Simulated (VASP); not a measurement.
# Lattice of CaZn2Sb2 across functionals and dispersion corrections, part 3 of 3

Which functional gives the lattice of CaZn2Sb2 as experiment finds it, and is a dearer one worth its cost? LASPH is on for some levels and off for others; the table marks which. The start is a cell from a database of measured crystal structures.

VASP 6.6.1, plane waves and PAW; the level of theory is named at each step.

Still holding for the runs below: The k-mesh is coarse for a metal.

So far. Step 4 (Relaxation with PBE): It ends at 26.23 Å³/atom, +2.9 % from the start, with -0.01 GPa left. The conventional cell has a = 4.522 and c = 7.407 Å. Step 5 (Relaxation with r2SCAN): It ends at 25.57 Å³/atom, +0.3 % from the start, with 0.01 GPa left. The conventional cell has a = 4.451 and c = 7.454 Å.

### Step 6. Relaxation with PBEsol + D3(BJ)

This step: PBEsol with D3(BJ); plane waves and PAW (Ca_sv, Zn, Sb) (VASP 6.6.1).

A dispersion term adds the long-range attraction that semilocal functionals lack. D3 with Becke-Johnson damping keeps a finite attraction at short range.

INCAR

```
SYSTEM = CaZn2Sb2
PREC = Accurate
ENCUT = 520
EDIFF = 1E-06
NELM = 100
ISMEAR = -1
SIGMA = 0.05
LREAL = .FALSE.
ALGO = Normal
GGA = PS
IVDW = 12
NBANDS = 28
LORBIT = 11
LWAVE = .FALSE.
LCHARG = .FALSE.
KPAR = 2
IBRION = 2
NSW = 60
ISIF = 3
EDIFFG = -0.01
```

POSCAR

```
CaZn2Sb2
1.0
    4.4410000000      0.0000000000      0.0000000000
   -2.2205000000      3.8460188182      0.0000000000
    0.0000000000      0.0000000000      7.4640000000
Ca Zn Sb
1 2 2
Direct
    0.0000000000      0.0000000000      0.0000000000
    0.3333333333      0.6666666667      0.6307000000
    0.6666666667      0.3333333333      0.3693000000
    0.3333333333      0.6666666667      0.2571000000
    0.6666666667      0.3333333333      0.7429000000
```

KPOINTS

```
Automatic mesh
0
Gamma
5 5 3
0 0 0
```

PAW data sets: Ca_sv, Zn and Sb (PBE family, release 64).

Launch:

```sh
$ mpirun -np 2 vasp_std
```

Log:

```text
[banner, memory and clock lines left out]
running    2 mpi-ranks, on    1 nodes
[...]
[... a notice as in an earlier step ...]

 LDA part: xc-table for (Slater+PW92), standard interpolation
 POSCAR, INCAR and KPOINTS ok, starting setup
[...]
entering main loop
       N       E                     dE             d eps       ncg     rms          rms(c)
[... 14 cycles as in an earlier step ...]
   1 F= -.18356810E+02 E0= -.18355118E+02  d E =-.183568E+02
[... from here on, the cycles between the ionic steps are left out ...]
   2 F= -.18453889E+02 E0= -.18450404E+02  d E =-.970788E-01
   3 F= -.18457205E+02 E0= -.18454041E+02  d E =-.100394E+00
   4 F= -.18463250E+02 E0= -.18460334E+02  d E =-.604517E-02
   5 F= -.18469522E+02 E0= -.18467183E+02  d E =-.123179E-01
   6 F= -.18469991E+02 E0= -.18467528E+02  d E =-.468554E-03
   7 F= -.18470002E+02 E0= -.18467517E+02  d E =-.479226E-03
   8 F= -.18470164E+02 E0= -.18467590E+02  d E =-.162722E-03
   9 F= -.18470163E+02 E0= -.18467585E+02  d E =-.161473E-03
  10 F= -.18470346E+02 E0= -.18467836E+02  d E =-.182755E-03
  11 F= -.18470450E+02 E0= -.18468002E+02  d E =-.286961E-03
  12 F= -.18470504E+02 E0= -.18468180E+02  d E =-.341180E-03
  13 F= -.18470502E+02 E0= -.18468135E+02  d E =-.338733E-03
  14 F= -.18470482E+02 E0= -.18468201E+02  d E =0.199809E-04
  15 F= -.18470531E+02 E0= -.18468201E+02  d E =-.288243E-04
[...]
reached required accuracy - stopping structural energy minimisation
```

Run time: 2.1 min. Hardware: 2 MPI ranks of AMD EPYC 9R45, shared host; peak memory 0.55 GiB.

From OUTCAR (step 6):

```text
 Edisp (eV)   -1.97023

 Edisp (eV)   -1.97330

  Total       0.03741     0.03741     0.03682    -0.00000    -0.00000     0.00000
  in kB       0.50644     0.50644     0.49841    -0.00000    -0.00000     0.00000
  external pressure =        0.50 kB  Pullay stress =        0.00 kB

 POSITION                                       TOTAL-FORCE (eV/Angst)
 -----------------------------------------------------------------------------------
      0.00000      0.00000      0.00000        -0.000000     -0.000000      0.000000
     -0.00000      2.52878      4.51944        -0.000000     -0.000000     -0.001485
      2.18998      1.26439      2.60410         0.000000      0.000000      0.001485
     -0.00000      2.52878      1.80294        -0.000000      0.000000      0.001671
      2.18998      1.26439      5.32060         0.000000     -0.000000     -0.001671
 -----------------------------------------------------------------------------------
    total drift:                                0.000000      0.000000      0.000000

  FREE ENERGIE OF THE ION-ELECTRON SYSTEM (eV)
  ---------------------------------------------------
  free  energy   TOTEN  =       -18.4705306477 eV

  energy  without entropy=      -18.4658714150  energy(sigma->0) =      -18.46820103

[... 2 parts as in an earlier step ...]

[... 2 further parts left out ...]
[key lines of the parts left out:]
E-fermi :   5.2188
```

It ends at 23.67 Å³/atom, -7.2 % from the start, with 0.05 GPa left. The conventional cell has a = 4.380 and c = 7.124 Å. Against plain PBEsol, the dispersion term moves a by -1.5 % and c by -2.0 %.

### Step 7. The cells as a table

This step: relaxed cells at several levels; plane waves and PAW (VASP 6.6.1).

No new run; the numbers come from the runs before.

Lengths are those of the conventional cell; cost is the wall time of each run, as given at its step, times its ranks, without the set-up around it; LASPH differs between rows, which moves results and costs too. Results by level, by row:

```csv
level,volume (Å³/atom),change from the start (%),a (Å),c (Å),cost (core minutes),LASPH
PBEsol,24.9,-2.3,4.446,7.272,4.43,off
LDA,23.99,-5.9,4.395,7.172,2.93,off
PBE,26.23,2.9,4.522,7.407,4,off
r2SCAN,25.57,0.3,4.451,7.454,10,on
PBEsol + D3(BJ),23.67,-7.2,4.38,7.124,4.2,off
```

### Step 8. Outcome

```json
{
 "volume, PBEsol": "24.90 Å³/atom",
 "volume, LDA": "23.99 Å³/atom",
 "volume, PBE": "26.23 Å³/atom",
 "volume, r2SCAN": "25.57 Å³/atom",
 "volume, PBEsol + D3(BJ)": "23.67 Å³/atom"
}
```

**Reading.** For CaZn2Sb2 the levels give volumes between 23.67 Å³/atom (PBEsol + D3(BJ)) and 26.23 Å³/atom (PBE), a spread of 10.8 %, while the cost of the finished runs spans a factor of 3.4. Within 1 % of experiment on every length: r2SCAN. The nearest is r2SCAN. Thermal and zero-point expansion, often some tenths of a per cent in length, bear on this order: with the measured lengths lowered by an assumed 0.4 % the nearest is still r2SCAN. The costs hold the number of ionic steps as well as the price of the functional. Adding D3(BJ) to PBEsol changes the volume by -4.9 % (a by -1.5 % and c by -2.0 %). Within 0.02 Å all end in space group P-3m1; the runs can't lower the symmetry of the start. The k-sampling is coarse for a metal, so the Fermi level, pressures and the shape of the cell carry errors. LASPH is on for some levels and off for others, so differences between them are not the functional's alone. Each is a single relaxation on the plane waves of the start cell, so larger changes of volume carry a basis-set error that was not tested here.

Calculation against experiment:

| quantity | measured | PBEsol | LDA | PBE | r2SCAN | PBEsol + D3(BJ) |
| --- | --- | --- | --- | --- | --- | --- |
| lattice constant a (Å) | 4.4344 | 4.446 (+0.3 %) | 4.395 (-0.9 %) | 4.522 (+2.0 %) | 4.451 (+0.4 %) | 4.380 (-1.2 %) |
| lattice constant c (Å) | 7.449 | 7.272 (-2.4 %) | 7.172 (-3.7 %) | 7.407 (-0.6 %) | 7.454 (+0.1 %) | 7.124 (-4.4 %) |

Measured values from arxiv:1202.4004 (2012).

Verdict: For the lattice constant a, of the levels listed nearest comes PBEsol (+0.3 %, good agreement) and farthest PBE (+2.0 %, a clear miss). For the lattice constant c, of the levels listed nearest comes r2SCAN (+0.1 %, good agreement) and farthest PBEsol + D3(BJ) (-4.4 %, a clear miss). The grades are ours: good and fair within 0.7 and 1.5 % for the lattice constant a and 0.8 and 2 % for the lattice constant c. Zero-point motion and thermal expansion (measured at up to 173 K) are not in the computed lattice constants.

[Lines on the potential files, build, host, timing and source positions are cut from VASP's logs without a mark.]

[Logs are printed without paths, hosts, clocks, repeated set-up lines and the standing remarks that a program may print on its own settings, such as how far it seeks lower states.]

[Hosts, paths, dates, database ids (printed as entryN), source tags and the programs' standing remarks are cut or masked in the printed files.]

[A measured line is paired with the nearest computed mode of its activity, which favours agreement.]

[In band tables of VASP the shares of atoms and orbitals are scaled to a sum of 1 inside the atoms' spheres.]
